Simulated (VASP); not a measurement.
# NaZn15HO16 (a cell with a defect) in VASP: single point with HSE06

Aim: the single point of NaZn15HO16 (a cell with a defect) with HSE06.

Everything below comes from runs of VASP 6.6.1. Logs are shortened: lines on timing, memory, paths and dates and some standing lists are left out, and cuts for length are marked.

## Step 1: The cell of the first run

The cell holds a defect, 33 atoms: a = 6.559 Å, b = 6.559 Å, c = 10.587 Å, α = 90.00°, β = 90.00°, γ = 120.00°.

## Step 2: Single point, HSE06

POSCAR

```
NaZn15HO16
1.0
    6.5590399500      0.0000000000      0.0000000000
   -3.2795199700      5.6802952200      0.0000000000
    0.0000000000      0.0000000000     10.5865020900
Zn O Na H
15 16 1 1
Direct
    0.1640711590      0.3279796690      0.2520475950
    0.3359808080      0.1674789030      0.0003588290
    0.1518976420      0.3034006400      0.7507406930
    0.3284161230      0.1637453610      0.4901890040
    0.1641264010      0.8351157180      0.2521463360
    0.3326874820      0.6658968170      0.0135300710
    0.1517373270      0.8477705840      0.7505305660
    0.6664528030      0.3327875380      0.2493227060
    0.8313631210      0.1673515580      0.0003352720
    0.6666127660      0.3328931480      0.7464592130
    0.8357106230      0.1640791610      0.4900285910
    0.6711000030      0.8350783220      0.2521888980
    0.8313999950      0.6631972240      0.0003032330
    0.6970139100      0.8481803600      0.7502562910
    0.8356747880      0.6709498280      0.4900583870
    0.3354879040      0.1672076920      0.1839043660
    0.1571472360      0.3138027880      0.4329273930
    0.3335541370      0.1664683380      0.6838499040
    0.1676539410      0.3351973080      0.9370879990
    0.3332641680      0.6661611090      0.1933248370
    0.1571496760      0.8423226690      0.4330347320
    0.3337325740      0.6665843430      0.7301365330
    0.1677103560      0.8315143070      0.9369447660
    0.8320490800      0.1672693710      0.1839079330
    0.6665750790      0.3328906740      0.4363632490
    0.8334357640      0.1668015390      0.6837820410
    0.6664652940      0.3328189180      0.9325565410
    0.8320628750      0.6639337500      0.1838905570
    0.6857164860      0.8425139780      0.4331000030
    0.8332571390      0.6658505350      0.6837446730
    0.6638287630      0.8315018070      0.9367388590
    0.3333082470      0.6660548810      0.5035491080
    0.3346995830      0.6673651440      0.7935143560
```

INCAR.step1

```
SYSTEM = NaZn15HO16
PREC = Accurate ; ENCUT = 520
EDIFF = 1E-5 ; ISMEAR = -1
SIGMA = 0.01 ; LREAL = Auto
LASPH = .TRUE. ; NELM = 80
ALGO = Normal ; ISIF = 2
LWAVE = .TRUE. ; LCHARG = .FALSE.
GGA = PE ; NBANDS = 164
LUSENCCL = .FALSE.
```

INCAR.step2

```
SYSTEM = NaZn15HO16
PREC = Accurate ; ENCUT = 520
EDIFF = 1E-7 ; ISMEAR = -1
SIGMA = 0.01 ; LREAL = Auto
LASPH = .TRUE. ; NELM = 80
ALGO = Normal ; ISIF = 2
LWAVE = .FALSE. ; LCHARG = .FALSE.
GGA = PE ; LHFCALC = .TRUE.
HFSCREEN = 0.2079 ; PRECFOCK = Fast
ISTART = 1 ; NBANDS = 164
LUSENCCL = .FALSE.
```

KPOINTS

```
Automatic mesh
0
G
  1 1 1
  0 0 0
```

Potentials or basis: VASP PAW PBE potentials, release 64 (Zn, O, Na_pv, H).

Launch:

```console
cat potpaw_PBE.64/Zn/POTCAR potpaw_PBE.64/O/POTCAR potpaw_PBE.64/Na_pv/POTCAR potpaw_PBE.64/H/POTCAR > POTCAR
cp INCAR.step1 INCAR
mpirun -np 1 vasp_gam > vasp.out
cp INCAR.step2 INCAR
mpirun -np 1 vasp_gam > vasp.out
```

OUTCAR:

```text
SYSTEM = NaZn15HO16
   PREC = Accurate
   ENCUT = 520
   EDIFF = 1E-7
   ISMEAR = -1
   LREAL = Auto
   LASPH = .TRUE.
   NELM = 80
   ISIF = 2
   GGA = PE
   LHFCALC = .TRUE.
   HFSCREEN = 0.2079
   PRECFOCK = Fast
   ISTART = 1

 ion  position               nearest neighbor table
   1  0.164  0.328  0.252-  17 1.92  20 2.02  24 2.02  16 2.02
   2  0.336  0.167  0.000-  16 1.94  27 2.01  19 2.02  23 2.02
   3  0.152  0.303  0.751-  26 1.95  18 1.95  19 1.98  22 2.07  14 2.98   7 2.99
   4  0.328  0.164  0.490-  17 1.92  21 1.92  25 2.00  18 2.05
   5  0.164  0.835  0.252-  21 1.92  20 2.02  28 2.02  16 2.02
   6  0.333  0.666  0.014-  20 1.90  19 2.05  23 2.05  31 2.05
   7  0.152  0.848  0.751-  30 1.95  18 1.95  23 1.98  22 2.07  14 2.98   3 2.99
   8  0.666  0.333  0.249-  25 1.98  16 2.00  24 2.00  28 2.00
   9  0.831  0.167  0.000-  24 1.94  27 2.01  31 2.02  19 2.02
  10  0.667  0.333  0.746-  27 1.97  26 2.00  30 2.00  18 2.00
  11  0.836  0.164  0.490-  17 1.92  29 1.92  25 2.00  26 2.05
  12  0.671  0.835  0.252-  29 1.92  20 2.02  28 2.02  24 2.02
  13  0.831  0.663  0.000-  28 1.94  27 2.01  31 2.02  23 2.02
  14  0.697  0.848  0.750-  30 1.95  26 1.95  31 1.98  22 2.07   7 2.98   3 2.98
  15  0.836  0.671  0.490-  21 1.92  29 1.92  25 2.00  30 2.05
  16  0.335  0.167  0.184-   2 1.94   8 2.00   5 2.02   1 2.02
  17  0.157  0.314  0.433-   1 1.92   4 1.92  11 1.92  32 2.14
  18  0.334  0.166  0.684-   7 1.95   3 1.95  10 2.00   4 2.05
  19  0.168  0.335  0.937-   3 1.98   2 2.02   9 2.02   6 2.05
  20  0.333  0.666  0.193-   6 1.90  12 2.02   5 2.02   1 2.02
[... 9 lines left out ...]
  30  0.833  0.666  0.684-  14 1.95   7 1.95  10 2.00  15 2.05
  31  0.664  0.832  0.937-  14 1.98   9 2.02  13 2.02   6 2.05
  32  0.333  0.666  0.504-  17 2.14  29 2.14  21 2.14
  33  0.335  0.667  0.794-  22 0.67

 -----------------------------------------------------------------------------
|                                                                             |
|           W    W    AA    RRRRR   N    N  II  N    N   GGGG   !!!           |
|           W    W   A  A   R    R  NN   N  II  NN   N  G    G  !!!           |
|           W    W  A    A  R    R  N N  N  II  N N  N  G       !!!           |
|           W WW W  AAAAAA  RRRRR   N  N N  II  N  N N  G  GGG   !            |
|           WW  WW  A    A  R   R   N   NN  II  N   NN  G    G                |
|           W    W  A    A  R    R  N    N  II  N    N   GGGG   !!!           |
|                                                                             |
|     The distance between some ions is very small. Please check the          |
|     nearest-neighbor list in the OUTCAR file.                               |
|     I HOPE YOU KNOW WHAT YOU ARE DOING!                                     |
|                                                                             |
 -----------------------------------------------------------------------------

  LATTYP: Found a hexagonal cell.
 ALAT       =     6.5590399500
 C/A-ratio  =     1.6140322625

  Lattice vectors:

 A1 = (   6.5590399500,   0.0000000000,   0.0000000000)
 A2 = (  -3.2795199700,   5.6802952200,   0.0000000000)
 A3 = (   0.0000000000,   0.0000000000,  10.5865020900)

Analysis of symmetry for initial positions (statically):
=====================================================================
 Subroutine PRICEL returns:
 Original cell was already a primitive cell.

 Routine SETGRP: Setting up the symmetry group for a
 hexagonal supercell.

 Subroutine GETGRP returns: Found  1 space group operations
 (whereof  1 operations were pure point group operations)
 out of a pool of 24 trial point group operations.

The static configuration has the point symmetry C_1 .

Analysis of symmetry for dynamics (positions and initial velocities):
=====================================================================
 Subroutine PRICEL returns:
 Original cell was already a primitive cell.

 Routine SETGRP: Setting up the symmetry group for a
 hexagonal supercell.

 Subroutine GETGRP returns: Found  1 space group operations
 (whereof  1 operations were pure point group operations)
 out of a pool of 24 trial point group operations.

The dynamic configuration has the point symmetry C_1 .

 Subroutine INISYM returns: Found  1 space group operations
 (whereof  1 operations are pure point group operations),
 and found     1 'primitive' translations

----------------------------------------------------------------------------------------

                                     Primitive cell

  volume of cell :     394.4243

  direct lattice vectors                    reciprocal lattice vectors
     6.559039950  0.000000000  0.000000000     0.152461337  0.088023594 -0.000000000
    -3.279519970  5.680295220  0.000000000     0.000000000  0.176047188  0.000000000
     0.000000000  0.000000000 10.586502090     0.000000000 -0.000000000  0.094459907

  length of vectors
     6.559039950  6.559039947 10.586502090     0.176047188  0.176047188  0.094459907

  position of ions in fractional coordinates (direct lattice)
     0.164071159  0.327979669  0.252047595
     0.335980808  0.167478903  0.000358829
     0.151897642  0.303400640  0.750740693
     0.328416123  0.163745361  0.490189004
     0.164126401  0.835115718  0.252146336
     0.332687482  0.665896817  0.013530071
[... 25 lines left out ...]
     0.333308247  0.666054881  0.503549108
     0.334699583  0.667365144  0.793514356

  ion indices of the primitive-cell ions
   primitive index   ion index
                 1           1
                 2           2
                 3           3
                 4           4
                 5           5
                 6           6
[... 25 lines left out ...]
                32          32
                33          33

----------------------------------------------------------------------------------------

 KPOINTS: Automatic mesh

Automatic generation of k-mesh.
 Grid dimensions read from file:
 generate k-points for:    1    1    1

 Generating k-lattice:

  Cartesian coordinates                     Fractional coordinates (reciprocal lattice)
     0.152461337  0.088023594 -0.000000000     1.000000000 -0.000000000  0.000000000
     0.000000000  0.176047188  0.000000000     0.000000000  1.000000000  0.000000000
     0.000000000 -0.000000000  0.094459907     0.000000000  0.000000000  1.000000000

  Length of vectors
     0.176047188  0.176047188  0.094459907

  Shift w.r.t. Gamma in fractional coordinates (k-lattice)
     0.000000000  0.000000000  0.000000000

 Subroutine IBZKPT returns following result:
 ===========================================

 Found      1 irreducible k-points:

 Following reciprocal coordinates:
            Coordinates               Weight
  0.000000  0.000000  0.000000      1.000000
   k-points           NKPTS =      1   k-points in BZ     NKDIM =      1   number of bands    NBANDS=    164
   number of dos      NEDOS =    301   number of ions     NIONS =     33
   total plane-waves  NPLWV = 200000
   dimension x,y,z NGX =    50 NGY =   50 NGZ =   80
   dimension x,y,z NGXF=   100 NGYF=  100 NGZF=  160
   ions per type =              15  16   1   1
   NGX,Y,Z   is equivalent  to a cutoff of  12.67, 12.67, 12.56 a.u.
   NGXF,Y,Z  is equivalent  to a cutoff of  25.35, 25.35, 25.13 a.u.
 SYSTEM =  NaZn15HO16
   PREC   = accura    normal or accurate (medium, high low for compatibility)
   ISTART =      1    job   : 0-new  1-cont  2-samecut
   ICHARG =      0    charge: 1-file 2-atom 10-const
   ISPIN  =      1    spin polarized calculation?
   LNONCOLLINEAR =      F non collinear calculations
   LSORBIT =      F    spin-orbit coupling
   LASPH  =      T    aspherical Exc in radial PAW
   ENCUT  =  520.0 eV  38.22 Ry    6.18 a.u.  12.20 12.20 19.68*2*pi/ulx,y,z
   NELM   =     80;   NELMIN=  2; NELMDL=  0     # of ELM steps
   EDIFF  = 0.1E-06   stopping-criterion for ELM
   LREAL  =      T    real-space projection
   EDIFFG = 0.1E-05   stopping-criterion for IOM
   NSW    =      0    number of steps for IOM
   IBRION =     -1    ionic relax: 0-MD 1-quasi-New 2-CG
   NFREE  =      0    steps in history (QN), initial steepest desc. (CG)
   ISIF   =      2    stress and relaxation
   ISYM   =      3    0-nonsym 1-usesym 2-fastsym
   POTIM  = 0.5000    time-step for ionic-motion
   TEBEG  =    0.0;   TEEND  =   0.0 temperature during run
   PSTRESS=    0.0 pullay stress
   NELECT =     284.0000    total number of electrons
   NUPDOWN=      -1.0000    fix difference up-down
   EMIN   =  10.00;   EMAX   =-10.00  energy-range for DOS
   EFERMI =   0.00;   METHOD = LEGACY
   ISMEAR =    -1;   SIGMA  =   0.01  broadening in eV -4-tet -1-fermi 0-gaus
   EFERMI_NEDOS =   21; number of points for ismear=-14 and -15
   IALGO  =     38    algorithm
   IMIX   =      1    mixing-type and parameters
     AMIX     =   0.40;   BMIX     =  1.00
     AMIX_MAG =   1.60;   BMIX_MAG =  1.00
  volume/ion in A,a.u.               =      11.95        80.66
  Fermi-wavevector in a.u.,A,eV,Ry     =   1.467325  2.772843 29.293933  2.153043
  Thomas-Fermi vector in A             =   2.582956
   LORBIT       =      0    0 simple, 1 ext, 2 COOP (PROOUT), +10 PAW based schemes
   GGA     = PE    functional components
   LHFCALC =     T    Hartree Fock is set to
   PRECFOCK=fast      Normal, Fast or Accurate (Low or Medium for compatibility)
   ENCUT4O =  -1.0   cutoff for four orbital integrals eV
   NKREDX  =     1    reduce k-point grid by
   NKREDY  =     1    reduce k-point grid by
   NKREDZ  =     1    reduce k-point grid by
   AEXX    =    0.2500 exact exchange contribution
   HFSCREEN=    0.2079 screening length (either q_TF or 0.3 A-1)
   HFSCREENC=   0.2079 screening length for correlation (either q_TF or 0.3 A-1)
   ENCUTFOCK=  -1.0 apply spherical cutoff to Coloumb kernel
   IVDW    =     0    specifies the selected vdW correction
   LEPSILON=     F    determine dielectric tensor
   LRPA    =     F    only Hartree local field effects (RPA)
 non-spin polarized calculation
  energy-cutoff  :      520.00
  volume of cell :      394.42
 maximum number of plane-waves:      5306
 NGX is ok and might be reduce to    50
  NGX = 28; NGY = 28; NGZ = 42

 number of electron     284.0000094 magnetization

 Free energy of the ion-electron system (eV)
  ---------------------------------------------------
  ext. energy  EPLUGINS =         0.00000000
  ---------------------------------------------------
  free energy    TOTEN  =      -176.26721553 eV

  energy without entropy =     -176.26721553  energy(sigma->0) =     -176.26721553

 E-fermi :   0.4467     XC(G=0):  -8.6600

 val. band max:        0.1631555661   @ k =   0.0000   0.0000   0.0000
 cond. band min:       2.3514302807   @ k =   0.0000   0.0000   0.0000
 fundamental gap:      2.1882747146
 Fermi energy:         0.4467271699

 k-point     1 :       0.0000    0.0000    0.0000
  band No.  band energies     occupation
      1     -25.0728      2.00000
      2     -23.0202      2.00000
      3     -23.0095      2.00000
      4     -23.0094      2.00000
      5     -19.4726      2.00000
      6     -19.1214      2.00000
[... 146 lines left out ...]
    153       7.7225      0.00000
    154       7.7248      0.00000
 [bands above 154 left out]

------------------------ aborting loop because EDIFF is reached ----------------------------------------

  FORCE on cell =-STRESS in cart. coord.  units (eV):
  Direction    XX          YY          ZZ          XY          YZ          ZX
  --------------------------------------------------------------------------------------
  -------------------------------------------------------------------------------------
  Total        6.9976514      6.9600393     30.8109353      0.0034931      0.2350848      0.2036692
  in kB       28.4249177     28.2721349    125.1560341      0.0141892      0.9549297      0.8273176
  external PRESSURE =      60.6176956 kB  Pullay stress =       0.0000000 kB

 VOLUME and BASIS-vectors are now :
 -----------------------------------------------------------------------------
  energy-cutoff  :      520.00
  volume of cell :      394.42
      direct lattice vectors                 reciprocal lattice vectors
     6.559039950  0.000000000  0.000000000     0.152461337  0.088023594 -0.000000000
    -3.279519970  5.680295220  0.000000000     0.000000000  0.176047188  0.000000000
     0.000000000  0.000000000 10.586502090     0.000000000 -0.000000000  0.094459907

 POSITION                                       TOTAL-FORCE (eV/Angst)
 -----------------------------------------------------------------------------------
      0.00053      1.86302      2.66830         0.003895      0.011364     -0.035343
      1.65446      0.95133      0.00380        -0.013946     -0.008719     -0.026664
      0.00129      1.72341      7.94772         0.000607     -0.166450      0.045144
      1.61709      0.93012      5.18939         0.023743      0.014604      0.005915
     -1.66227      4.74370      2.66935         0.009418     -0.003405     -0.037264
     -0.00171      3.78249      0.14324         0.009571      0.005788     -0.395992
[... 25 lines left out ...]
      0.00184      3.78339      5.33082        -0.001770      0.002705      0.058127
      0.00667      3.79083      8.40054         0.287982      0.336696     52.353466
 -----------------------------------------------------------------------------------
    total drift:                               -0.001845      0.001742     -0.039477

  FREE ENERGIE OF THE ION-ELECTRON SYSTEM (eV)
  ---------------------------------------------------
  free  energy   TOTEN  =      -176.2672155346 eV

  energy  without entropy=     -176.2672155346  energy(sigma->0) =     -176.26721553
```

It took 8 min on 1 × NVIDIA H100 80GB with 1 thread of AMD EPYC 7R13 (Zen 3), shared host; peak memory 1.5 GiB.

What came out:

```yaml
Free_energy: -176.2672 eV
Pressure: 6.1 GPa
Largest_force: 52.355 eV/Å
Band_gap_on_the_k_mesh: 2.19 eV
```

Forces in eV/Å, atoms in the order of the input:
```
Zn    0.004   0.011  -0.035
Zn   -0.014  -0.009  -0.027
Zn    0.001  -0.166   0.045
Zn    0.024   0.015   0.006
Zn    0.009  -0.003  -0.037
Zn    0.010   0.006  -0.396
Zn   -0.147   0.087   0.050
Zn    0.002   0.002  -0.012
Zn    0.020  -0.009  -0.026
Zn   -0.002   0.001   0.032
Zn   -0.017   0.010   0.012
Zn   -0.004   0.000  -0.036
Zn    0.005   0.023  -0.026
Zn    0.153   0.087   0.055
Zn    0.000  -0.025   0.010
O    -0.012  -0.006   0.027
O    -0.003   0.057   0.038
O     0.028   0.015  -0.034
O    -0.002  -0.001  -0.082
O    -0.005  -0.001   0.080
O     0.050  -0.029   0.036
O    -0.295  -0.348 -51.942
O    -0.006  -0.001  -0.084
O     0.006  -0.009   0.025
O    -0.004  -0.001   0.030
O    -0.027   0.014  -0.038
O    -0.003  -0.003  -0.022
O    -0.001   0.007   0.026
O    -0.051  -0.029   0.035
O    -0.002  -0.034  -0.036
O    -0.003  -0.001  -0.087
Na   -0.002   0.003   0.058
H     0.288   0.337  52.353
```

Stress tensor (GPa, compression positive):
```
 2.84  0.00  0.08
 0.00  2.83  0.10
 0.08  0.10 12.52
```

Caveat: the k points lie up to 1.11 Å⁻¹ apart, too coarse for converged energies, forces and pressures; atoms lie so close that the PAW spheres overlap strongly, which falsifies energies and pressures; the PAW data sets were made with another functional, which shifts forces and pressure a little.
